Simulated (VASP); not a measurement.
# The defect H_F in BaF2 (Fm-3m), part 4 of 11

Aim: the formation energy and local structure of the defect H_F in BaF2 (Fm-3m). The start is a computed cell from the Materials Project.

VASP 6.6.1, plane waves and PAW; the level of theory is named at each step.

So far. Step 2 (The host at zero pressure): The run ended after 3 ionic steps, 0.006 eV below its first step, once forces and stress met EDIFFG = -0.02.

## (4) The perfect supercell

Level of this step: PBEsol; plane waves and PAW (Ba_sv, F) (VASP).

System of this step: BaF2 (Fm-3m). The cell holds 54 atoms: 18 Ba and 36 F. Cell: a = 8.738 Å, b = 13.107 Å, c = 13.107 Å, α = 60.0°, β = 60.0°, γ = 60.0°. It derives from BaF2 (BaF2 (Fm-3m)).

The same cell, mesh and cutoff without the defect give the energy to subtract and, in a gapped host, the band edges to count from, so that most errors cancel.

Input file INCAR:

```
SYSTEM = BaF2
PREC = Normal
ENCUT = 400
EDIFF = 1E-05
NELM = 120
ISMEAR = 0
SIGMA = 0.05
LREAL = Auto
ALGO = Fast
GGA = PS
LORBIT = 11
LWAVE = .FALSE.
LCHARG = .FALSE.
NCORE = 4
```

Input file POSCAR:

```
BaF2
1.0
    0.0000000000      6.1787011194      6.1787011194
    9.2680516791      0.0000000000      9.2680516791
    9.2680516791      9.2680516791      0.0000000000
Ba F
18 36
Direct
    0.0000000000      0.0000000000      0.0000000000
    0.0000000000      0.0000000000      0.3333333333
    0.0000000000      0.0000000000      0.6666666667
    0.0000000000      0.3333333333      0.0000000000
    0.0000000000      0.3333333333      0.3333333333
    0.0000000000      0.3333333333      0.6666666667
    0.0000000000      0.6666666667      0.0000000000
    0.0000000000      0.6666666667      0.3333333333
    0.0000000000      0.6666666667      0.6666666667
    0.5000000000      0.0000000000      0.0000000000
    0.5000000000      0.0000000000      0.3333333333
    0.5000000000      0.0000000000      0.6666666667
    0.5000000000      0.3333333333      0.0000000000
    0.5000000000      0.3333333333      0.3333333333
    0.5000000000      0.3333333333      0.6666666667
    0.5000000000      0.6666666667      0.0000000000
    0.5000000000      0.6666666667      0.3333333333
    0.5000000000      0.6666666667      0.6666666667
    0.1250000000      0.0833333333      0.0833333333
    0.1250000000      0.0833333333      0.4166666667
    0.1250000000      0.0833333333      0.7500000000
    0.1250000000      0.4166666667      0.0833333333
    0.1250000000      0.4166666667      0.4166666667
    0.1250000000      0.4166666667      0.7500000000
    0.1250000000      0.7500000000      0.0833333333
    0.1250000000      0.7500000000      0.4166666667
    0.1250000000      0.7500000000      0.7500000000
    0.6250000000      0.0833333333      0.0833333333
    0.6250000000      0.0833333333      0.4166666667
    0.6250000000      0.0833333333      0.7500000000
    0.6250000000      0.4166666667      0.0833333333
    0.6250000000      0.4166666667      0.4166666667
    0.6250000000      0.4166666667      0.7500000000
    0.6250000000      0.7500000000      0.0833333333
    0.6250000000      0.7500000000      0.4166666667
    0.6250000000      0.7500000000      0.7500000000
    0.3750000000      0.2500000000      0.2500000000
    0.3750000000      0.2500000000      0.5833333333
    0.3750000000      0.2500000000      0.9166666667
    0.3750000000      0.5833333333      0.2500000000
    0.3750000000      0.5833333333      0.5833333333
    0.3750000000      0.5833333333      0.9166666667
    0.3750000000      0.9166666667      0.2500000000
    0.3750000000      0.9166666667      0.5833333333
    0.3750000000      0.9166666667      0.9166666667
    0.8750000000      0.2500000000      0.2500000000
    0.8750000000      0.2500000000      0.5833333333
    0.8750000000      0.2500000000      0.9166666667
    0.8750000000      0.5833333333      0.2500000000
    0.8750000000      0.5833333333      0.5833333333
    0.8750000000      0.5833333333      0.9166666667
    0.8750000000      0.9166666667      0.2500000000
    0.8750000000      0.9166666667      0.5833333333
    0.8750000000      0.9166666667      0.9166666667
```

Input file KPOINTS:

```
Automatic mesh
0
Gamma
2 1 1
0 0 0
```

Potentials, in the order of the species: Ba_sv and F (PBE family, release 64).

The run is started by

```
> mpirun -np 4 vasp_std
```

Log:

```text
[banner, memory and clock lines left out]
running    4 mpi-ranks, on    1 nodes
 distrk:  each k-point on    4 cores,    1 groups
 distr:  one band on    4 cores,    1 groups

 POSCAR found type information on POSCAR BaF
 POSCAR found :  2 types and      54 ions
 [... a notice as in an earlier step ...]

 LDA part: xc-table for (Slater+PW92), standard interpolation
 POSCAR, INCAR and KPOINTS ok, starting setup
 FFT: planning ... GRIDC
 FFT: planning ... GRID_SOFT
 FFT: planning ... GRID
 WAVECAR not read
 entering main loop
       N       E                     dE             d eps       ncg     rms          rms(c)
DAV:   1     0.319069826464E+04    0.31907E+04   -0.19686E+05  1036   0.127E+03
DAV:   2    -0.568424856513E+02   -0.32475E+04   -0.31532E+04  1253   0.327E+02
DAV:   3    -0.330672594828E+03   -0.27383E+03   -0.27245E+03  1208   0.996E+01
DAV:   4    -0.343829025732E+03   -0.13156E+02   -0.13145E+02  1400   0.182E+01
DAV:   5    -0.344139442118E+03   -0.31042E+00   -0.31037E+00  1480   0.300E+00    0.328E+01
RMM:   6    -0.317285483182E+03    0.26854E+02   -0.11291E+02  1126   0.170E+01    0.175E+01
RMM:   7    -0.317696096904E+03   -0.41061E+00   -0.15546E+01  1309   0.443E+00    0.111E+01
RMM:   8    -0.317841530248E+03   -0.14543E+00   -0.30396E+00  1207   0.384E+00    0.163E+00
RMM:   9    -0.317967088257E+03   -0.12556E+00   -0.11893E+00  1366   0.125E+00    0.946E-01
RMM:  10    -0.318077480406E+03   -0.11039E+00   -0.21559E-01  1374   0.639E-01    0.913E-01
RMM:  11    -0.318108279743E+03   -0.30799E-01   -0.10766E-01  1426   0.403E-01    0.258E-01
RMM:  12    -0.318115217877E+03   -0.69381E-02   -0.68060E-02  1435   0.247E-01    0.185E-01
RMM:  13    -0.318115583233E+03   -0.36536E-03   -0.14787E-02  1435   0.160E-01    0.422E-02
RMM:  14    -0.318116229558E+03   -0.64633E-03   -0.68246E-03  1551   0.730E-02    0.233E-02
RMM:  15    -0.318116437255E+03   -0.20770E-03   -0.20611E-03  1563   0.431E-02    0.765E-03
RMM:  16    -0.318116548141E+03   -0.11089E-03   -0.11358E-03  1307   0.238E-02    0.758E-03
RMM:  17    -0.318116589006E+03   -0.40864E-04   -0.43044E-04  1154   0.164E-02    0.118E-02
RMM:  18    -0.318116615865E+03   -0.26860E-04   -0.26990E-04  1083   0.121E-02    0.222E-02
RMM:  19    -0.318116625386E+03   -0.95204E-05   -0.94325E-05  1009   0.923E-03
   1 F= -.31811663E+03 E0= -.31811663E+03  d E =-.144732E-17
```

Run time: 3.5 min. Hardware: 4 MPI ranks of Intel Xeon Platinum 8488C (Sapphire Rapids), shared host; peak memory 1.1 GiB; 14 min of CPU time.

OUTCAR, selected parts (step 4):

```text
  LATTYP: Found a base centered monoclinic cell.
 ALAT       =    19.0440358503
 B/A-ratio  =     0.6882472016
 C/A-ratio  =     0.4588314677
 COS(beta)  =    -0.2294157339

 Subroutine GETGRP returns: Found  4 space group operations
 (whereof  4 operations were pure point group operations)

The static configuration has the point symmetry C_2h.

 Found      2 irreducible k-points:

   k-points           NKPTS =      2   k-points in BZ     NKDIM =      2   number of bands    NBANDS=    259

   dimension x,y,z NGX =    48 NGY =   64 NGZ =   64
   dimension x,y,z NGXF=    96 NGYF=  128 NGZF=  128

   ENCUT  =  400.0 eV  29.40 Ry    5.42 a.u.  14.25 21.37 21.37*2*pi/ulx,y,z

   NELECT =     432.0000    total number of electrons

 E-fermi :  -1.8965

 k-point     1 :       0.0000    0.0000    0.0000
  band No.  band energies     occupation
    ...
    212      -2.2417      2.00000
    213      -2.2417      2.00000
    214      -2.2417      2.00000
    215      -2.2053      2.00000
    216      -2.2053      2.00000
    217       4.5247      0.00000
    218       5.2798      0.00000
    219       5.2798      0.00000
    220       5.2798      0.00000
    221       5.2798      0.00000
    ...

 k-point     2 :       0.5000    0.0000    0.0000
  band No.  band energies     occupation
    ...
    212      -2.2270      2.00000
    213      -2.2085      2.00000
    214      -2.2085      2.00000
    215      -2.2085      2.00000
    216      -2.2085      2.00000
    217       5.3603      0.00000
    218       5.3603      0.00000
    219       5.5448      0.00000
    220       5.5448      0.00000
    221       5.5448      0.00000
    ...

  Total      -40.7090301    -40.6680140    -40.6680140      0.2311624     -0.0939720      0.2311624
  in kB      -61.4465157    -61.3846056    -61.3846056      0.3489183     -0.1418421      0.3489183
  external PRESSURE =     -61.4052423 kB  Pullay stress =       0.0000000 kB

  energy-cutoff  :      400.00
  volume of cell :     1061.46
      direct lattice vectors                 reciprocal lattice vectors
     0.000000000  6.178701119  6.178701119    -0.080923157  0.080923157  0.080923157
     9.268051679  0.000000000  9.268051679     0.053948771 -0.053948771  0.053948771
     9.268051679  9.268051679  0.000000000     0.053948771  0.053948771 -0.053948771

 POSITION                                       TOTAL-FORCE (eV/Angst)
 -----------------------------------------------------------------------------------
      0.00000      0.00000      0.00000        -0.000000      0.000000      0.000000
      3.08935      3.08935      0.00000        -0.000000     -0.000000     -0.000000
      6.17870      6.17870      0.00000        -0.000000      0.000000      0.000000
      3.08935      0.00000      3.08935        -0.000000      0.000000      0.000000
      6.17870      3.08935      3.08935        -0.000000      0.000000      0.000000
      9.26805      6.17870      3.08935        -0.000000      0.000000      0.000000
      6.17870      0.00000      6.17870        -0.000000      0.000000      0.000000
      9.26805      3.08935      6.17870        -0.000000      0.000000      0.000000
     12.35740      6.17870      6.17870        -0.000000      0.000000      0.000000
      0.00000      3.08935      3.08935        -0.000000      0.000000      0.000000
      3.08935      6.17870      3.08935        -0.000000      0.000000      0.000000
      6.17870      9.26805      3.08935        -0.000000      0.000000      0.000000
      3.08935      3.08935      6.17870        -0.000000      0.000000      0.000000
      6.17870      6.17870      6.17870        -0.000000      0.000000      0.000000
      9.26805      9.26805      6.17870        -0.000000     -0.000000      0.000000
      6.17870      3.08935      9.26805        -0.000000      0.000000      0.000000
      9.26805      6.17870      9.26805        -0.000000      0.000000      0.000000
     12.35740      9.26805      9.26805        -0.000000      0.000000      0.000000
      1.54468      1.54468      1.54468         0.000879     -0.000058     -0.000058
      4.63403      4.63403      1.54468         0.000879     -0.000058     -0.000058
      7.72338      7.72338      1.54468         0.000879     -0.000058     -0.000058
      4.63403      1.54468      4.63403         0.000879     -0.000058     -0.000058
      7.72338      4.63403      4.63403         0.000879     -0.000058     -0.000058
     10.81273      7.72338      4.63403         0.000879     -0.000058     -0.000058
      7.72338      1.54468      7.72338         0.000879     -0.000058     -0.000058
     10.81273      4.63403      7.72338         0.000879     -0.000058     -0.000058
     13.90208      7.72338      7.72338         0.000879     -0.000058     -0.000058
      1.54468      4.63403      4.63403         0.000879     -0.000058     -0.000058
      4.63403      7.72338      4.63403         0.000879     -0.000058     -0.000058
      7.72338     10.81273      4.63403         0.000879     -0.000058     -0.000058
      4.63403      4.63403      7.72338         0.000879     -0.000058     -0.000058
      7.72338      7.72338      7.72338         0.000879     -0.000058     -0.000058
     10.81273     10.81273      7.72338         0.000879     -0.000058     -0.000058
      7.72338      4.63403     10.81273         0.000879     -0.000058     -0.000058
     10.81273      7.72338     10.81273         0.000879     -0.000058     -0.000058
     13.90208     10.81273     10.81273         0.000879     -0.000058     -0.000058
      4.63403      4.63403      4.63403        -0.000879      0.000058      0.000058
      7.72338      7.72338      4.63403        -0.000879      0.000058      0.000058
[...]
-----------------------------------------------------------------------------------
    total drift:                                0.000000      0.000000      0.000000

  FREE ENERGIE OF THE ION-ELECTRON SYSTEM (eV)
  ---------------------------------------------------
  free  energy   TOTEN  =      -318.1166253858 eV

  energy  without entropy=     -318.1166253858  energy(sigma->0) =     -318.11662539

 total charge
# of ion       s       p       d       tot
------------------------------------------
    1        1.994   5.637   0.240   7.871
    2        1.994   5.637   0.240   7.871
    3        1.994   5.637   0.240   7.871
    4        1.994   5.637   0.240   7.871
    5        1.994   5.637   0.240   7.871
    6        1.994   5.637   0.240   7.871
    7        1.994   5.637   0.240   7.871
    8        1.994   5.637   0.240   7.871
    9        1.994   5.637   0.240   7.871
   10        1.994   5.637   0.240   7.871
   11        1.994   5.637   0.240   7.871
   12        1.994   5.637   0.240   7.871
   13        1.994   5.637   0.240   7.871
   14        1.994   5.637   0.240   7.871
   15        1.994   5.637   0.240   7.871
   16        1.994   5.637   0.240   7.871
   17        1.994   5.637   0.240   7.871
   18        1.994   5.637   0.240   7.871
   19        1.768   4.368   0.000   6.135
   20        1.768   4.368   0.000   6.135
   21        1.768   4.368   0.000   6.135
   22        1.768   4.368   0.000   6.135
   23        1.768   4.368   0.000   6.135
   24        1.768   4.368   0.000   6.135
   25        1.768   4.368   0.000   6.135
   26        1.768   4.368   0.000   6.135
   27        1.768   4.368   0.000   6.135
   28        1.768   4.368   0.000   6.135
   29        1.768   4.368   0.000   6.135
   30        1.768   4.368   0.000   6.135
   31        1.768   4.368   0.000   6.135
   32        1.768   4.368   0.000   6.135
   33        1.768   4.368   0.000   6.135
   34        1.768   4.368   0.000   6.135
   35        1.768   4.368   0.000   6.135
   36        1.768   4.368   0.000   6.135
   37        1.768   4.368   0.000   6.135
[...]
--------------------------------------------------
tot         99.531 258.699   4.326 362.556

[... 3 further parts left out ...]
```

A gap read on the k-mesh alone can miss the band edges.

Numbers from this step:

```
electronic cycles   : 19
electrons           : 432
free energy (TOTEN) : -318.1166 eV
Fermi energy        : -1.897 eV
gap on the k-mesh   : 6.73 eV
```

No direct gap is given, since this cell folds other wave vectors onto the zone centre.

At this cutoff and mesh the cell shows a pressure of -6.1 GPa, where the relaxation had removed it. It comes from the smaller basis, the coarser mesh or a moment that this cell holds.

The perfect cell has a gap of 6.73 eV on this mesh, with its valence-band top at -2.205 eV, and charged states follow.

[end of part 4 of 11]

[Lines on the potential files, build, host, timing and source positions are cut from VASP's logs without a mark.]

[Logs are printed without paths, hosts, clocks, repeated set-up lines and the standing remarks that a program may print on its own settings, such as how far it seeks lower states.]

[Hosts, paths, dates, database ids (printed as entryN), source tags and the programs' standing remarks are cut or masked in the printed files.]

[In band tables of VASP the shares of atoms and orbitals are scaled to a sum of 1 inside the atoms' spheres.]

[Runs that stopped without an error message from VASP are left out.]
